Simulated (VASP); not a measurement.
# TiTc (Pm-3m) in VASP: notebook, part 2 of 2

VASP 6.6.1. Earlier steps stand in the parts before.

### Step 5. Single point, r2SCAN

This run uses another cell than the first one, of 14.77 Å³/atom.

POSCAR

```
TiTc
1.0
    3.0916167365      0.0000000000      0.0000000000
    0.0000000000      3.0916167365      0.0000000000
    0.0000000000      0.0000000000      3.0916167365
Ti Tc
1 1
Direct
    0.5000000000      0.5000000000      0.5000000000
    0.0000000000      0.0000000000      0.0000000000
```

INCAR.step1

```
PREC = Accurate
ENCUT = 520
ISMEAR = -1
SIGMA = 0.1
LREAL = False
LASPH = True
NELM = 80
NBANDS = 20
GGA = PE
ALGO = Normal
EDIFF = 1E-4
LWAVE = True
LCHARG = False
```

INCAR.step2

```
PREC = Accurate
ENCUT = 520
EDIFF = 1E-7
ISMEAR = -1
SIGMA = 0.1
LREAL = False
LASPH = True
NELM = 80
ALGO = Normal
ISIF = 2
LWAVE = False
LCHARG = True
METAGGA = R2SCAN
LMIXTAU = True
LELF = True
LVHAR = True
NBANDS = 20
ISTART = 1
```

KPOINTS

```
Automatic mesh
0
Gamma
  10 10 10
```

Potentials or basis: VASP PAW PBE potentials, release 64 (Ti_sv, Tc_pv).

Launch:

```sh
cat potpaw_PBE.64/Ti_sv/POTCAR potpaw_PBE.64/Tc_pv/POTCAR > POTCAR
cp INCAR.step1 INCAR
mpirun -np 1 vasp_std > vasp.out
cp INCAR.step2 INCAR
mpirun -np 1 vasp_std > vasp.out
```

OUTCAR:

```text
PREC = Accurate
   ENCUT = 520
   EDIFF = 1E-7
   ISMEAR = -1
   LREAL = False
   LASPH = True
   NELM = 80
   ISIF = 2
   METAGGA = R2SCAN
   ISTART = 1

 ion  position               nearest neighbor table
   1  0.500  0.500  0.500-   2 2.68   2 2.68   2 2.68   2 2.68   2 2.68   2 2.68   2 2.68   2 2.68

   2  0.000  0.000  0.000-   1 2.68   1 2.68   1 2.68   1 2.68   1 2.68   1 2.68   1 2.68   1 2.68

  LATTYP: Found a simple cubic cell.
 ALAT       =     3.0916167365

  Lattice vectors:

 A1 = (   3.0916167365,   0.0000000000,   0.0000000000)
 A2 = (   0.0000000000,   3.0916167365,   0.0000000000)
 A3 = (   0.0000000000,   0.0000000000,   3.0916167365)

Analysis of symmetry for initial positions (statically):
=====================================================================
 Subroutine PRICEL returns:
 Original cell was already a primitive cell.

 Routine SETGRP: Setting up the symmetry group for a
 simple cubic supercell.

 Subroutine GETGRP returns: Found 48 space group operations
 (whereof 48 operations were pure point group operations)
 out of a pool of 48 trial point group operations.

The static configuration has the point symmetry O_h .

Analysis of symmetry for dynamics (positions and initial velocities):
=====================================================================
 Subroutine PRICEL returns:
 Original cell was already a primitive cell.

 Routine SETGRP: Setting up the symmetry group for a
 simple cubic supercell.

 Subroutine GETGRP returns: Found 48 space group operations
 (whereof 48 operations were pure point group operations)
 out of a pool of 48 trial point group operations.

The dynamic configuration has the point symmetry O_h .

 Subroutine INISYM returns: Found 48 space group operations
 (whereof 48 operations are pure point group operations),
[... 102 lines left out ...]
   ISIF   =      2    stress and relaxation
   ISYM   =      2    0-nonsym 1-usesym 2-fastsym
   POTIM  = 0.5000    time-step for ionic-motion
   TEBEG  =    0.0;   TEEND  =   0.0 temperature during run
   PSTRESS=    0.0 pullay stress
   NELECT =      25.0000    total number of electrons
   NUPDOWN=      -1.0000    fix difference up-down
   EMIN   =  10.00;   EMAX   =-10.00  energy-range for DOS
   EFERMI =   0.00;   METHOD = LEGACY
   ISMEAR =    -1;   SIGMA  =   0.10  broadening in eV -4-tet -1-fermi 0-gaus
   EFERMI_NEDOS =   21; number of points for ismear=-14 and -15
   IALGO  =     38    algorithm
   IMIX   =      4    mixing-type and parameters
     AMIX     =   0.40;   BMIX     =  1.00
     AMIX_MAG =   1.60;   BMIX_MAG =  1.00
  volume/ion in A,a.u.               =      14.77        99.71
  Fermi-wavevector in a.u.,A,eV,Ry     =   1.548350  2.925958 32.618447  2.397388
  Thomas-Fermi vector in A             =   2.653313
   LORBIT       =      0    0 simple, 1 ext, 2 COOP (PROOUT), +10 PAW based schemes
   METAGGA = R2SCAN    functional components
   LHFCALC =     F    Hartree Fock is set to
   AEXX    =    0.0000 exact exchange contribution
   IVDW    =     0    specifies the selected vdW correction
   LEPSILON=     F    determine dielectric tensor
   LRPA    =     F    only Hartree local field effects (RPA)
 non-spin polarized calculation
  energy-cutoff  :      520.00
  volume of cell :       29.55
 maximum number of plane-waves:       840
 NGX is ok and might be reduce to    24
   NGX = 11   NGY = 11   NGZ = 11

 number of electron      25.0000002 magnetization

 Free energy of the ion-electron system (eV)
  ---------------------------------------------------
  ext. energy  EPLUGINS =         0.00000000
  ---------------------------------------------------
  free energy    TOTEN  =       -40.00854258 eV

  energy without entropy =      -39.94958282  energy(sigma->0) =      -39.97906270

 E-fermi :  10.7084     XC(G=0): -14.0883

 val. band max:       10.6968076828   @ k =   0.2000   0.2000   0.1000
 cond. band min:      10.7273380721   @ k =   0.5000   0.5000   0.3000
 fundamental gap:      0.0305303894
 Fermi energy:        10.7084354337

 k-point     1 :       0.0000    0.0000    0.0000
  band No.  band energies     occupation
      1     -47.8896      2.00000
      2     -28.5915      2.00000
      3     -28.5915      2.00000
      4     -28.5915      2.00000
      5     -22.9765      2.00000
      6     -22.9765      2.00000
[... 541 lines left out ...]
     19      17.8923      0.00000
     20      24.2387      0.00000

 [... further k-points ...]
[... 5 lines left out ...]
  --------------------------------------------------------------------------------------
  -------------------------------------------------------------------------------------
  Total        0.1254760      0.1254760      0.1254760     -0.0000000     -0.0000000      0.0000000
  in kB        6.8032171      6.8032171      6.8032171     -0.0000000     -0.0000000      0.0000000
  external PRESSURE =       6.8032171 kB  Pullay stress =       0.0000000 kB

 VOLUME and BASIS-vectors are now :
 -----------------------------------------------------------------------------
  energy-cutoff  :      520.00
  volume of cell :       29.55
      direct lattice vectors                 reciprocal lattice vectors
     3.091616736  0.000000000  0.000000000     0.323455359  0.000000000  0.000000000
     0.000000000  3.091616736  0.000000000     0.000000000  0.323455359  0.000000000
     0.000000000  0.000000000  3.091616736     0.000000000  0.000000000  0.323455359

 POSITION                                       TOTAL-FORCE (eV/Angst)
 -----------------------------------------------------------------------------------
      1.54581      1.54581      1.54581         0.000000      0.000000      0.000000
      0.00000      0.00000      0.00000         0.000000      0.000000      0.000000
 -----------------------------------------------------------------------------------
    total drift:                                0.000000      0.000000     -0.000000

  FREE ENERGIE OF THE ION-ELECTRON SYSTEM (eV)
  ---------------------------------------------------
  free  energy   TOTEN  =       -40.0085425830 eV

  energy  without entropy=      -39.9495828222  energy(sigma->0) =      -39.97906270
```

Wall time 92 s (1 thread of Intel Xeon Platinum 8488C (Sapphire Rapids), shared host); peak memory 0.17 GiB.

Results:

* Free energy: -40.0085 eV
* Pressure: 0.7 GPa
* Band gap on the k mesh: zero (an odd number of electrons rules out a gap without spin polarisation)

Caveat: the PAW data sets were made with another functional, which shifts forces and pressure a little.

### Step 6. Single point, r2SCAN

This run uses another cell than the first one, of 14.77 Å³/atom.

POSCAR

```
TiTc
1.0
    3.0916167400      0.0000000000      0.0000000000
    0.0000000000      3.0916167400      0.0000000000
    0.0000000000      0.0000000000      3.0916167400
Ti Tc
1 1
Direct
    0.5000000000      0.5000000000      0.5000000000
    0.0000000000      0.0000000000      0.0000000000
```

INCAR.step1

```
SYSTEM = TiTc
  PREC = Accurate
  ENCUT = 520
  ISMEAR = -1
  SIGMA = 0.1
  LREAL = .False.
  LASPH = .True.
  NELM = 60
  NBANDS = 20
  GGA = PE
  ALGO = Normal
  EDIFF = 1E-4
  LWAVE = .True.
  LCHARG = .False.
```

INCAR.step2

```
SYSTEM = TiTc
  PREC = Accurate
  ENCUT = 520
  EDIFF = 1E-6
  ISMEAR = -1
  SIGMA = 0.1
  LREAL = .False.
  LASPH = .True.
  NELM = 60
  ALGO = Normal
  ISIF = 2
  LWAVE = .False.
  LCHARG = .True.
  METAGGA = R2SCAN
  LMIXTAU = .True.
  LELF = .True.
  LVHAR = .True.
  NBANDS = 20
  ISTART = 1
```

KPOINTS

```
regular mesh
0
Gamma
  11 11 11
  0 0 0
```

Potentials or basis: VASP PAW PBE potentials, release 64 (Ti_sv, Tc_pv).

Launch:

```sh
cat potpaw_PBE.64/Ti_sv/POTCAR potpaw_PBE.64/Tc_pv/POTCAR > POTCAR
cp INCAR.step1 INCAR
mpirun -np 1 vasp_std > vasp.out
cp INCAR.step2 INCAR
mpirun -np 1 vasp_std > vasp.out
```

It took 72 s on 1 thread of Intel Xeon Platinum 8488C (Sapphire Rapids), shared host; peak memory 0.17 GiB.

The run converged. Its results:

```yaml
Free_energy: -40.0059 eV
Pressure: 0.7 GPa
Band_gap_on_the_k_mesh: zero (an odd number of electrons rules out a gap without spin polarisation)
```

Levels at points of the mesh, in eV from the Fermi level:
```
           k point  band 11  band 12  band 13  band 14  band 15  band 16
(0.00, 0.00, 0.00)    -0.24    -0.24    -0.24     2.88     2.88     4.51
```

Caveat: the PAW data sets were made with another functional, which shifts forces and pressure a little.

### Step 7. Overview

```csv
cell,k mesh,gap on the mesh (eV),pressure (GPa)
"a = 3.029 Å, 2 atoms",11 × 11 × 11,none,15.9
"a = 3.050 Å, 2 atoms",11 × 11 × 11,none,10.3
"a = 3.071 Å, 2 atoms",11 × 11 × 11,none,5.2
"a = 3.092 Å, 2 atoms",10 × 10 × 10,none,0.7
"a = 3.092 Å, 2 atoms",11 × 11 × 11,none,0.7
```

Alike in all rows: task single point; level r2SCAN; potentials or basis VASP PAW PBE potentials, release 64 (Ti_sv, Tc_pv); no spin polarisation; cutoff (eV) 520; smearing fermi-dirac 0.1 eV.

Caveats: the PAW data sets were made with another functional, which shifts forces and pressure a little; the cell stands under pressure (at least some runs).

Total energies depend on the potentials used, so only differences within one code and one set of settings carry meaning.

The gap in the log of VASP goes by the Fermi energy; the results here count the filled bands.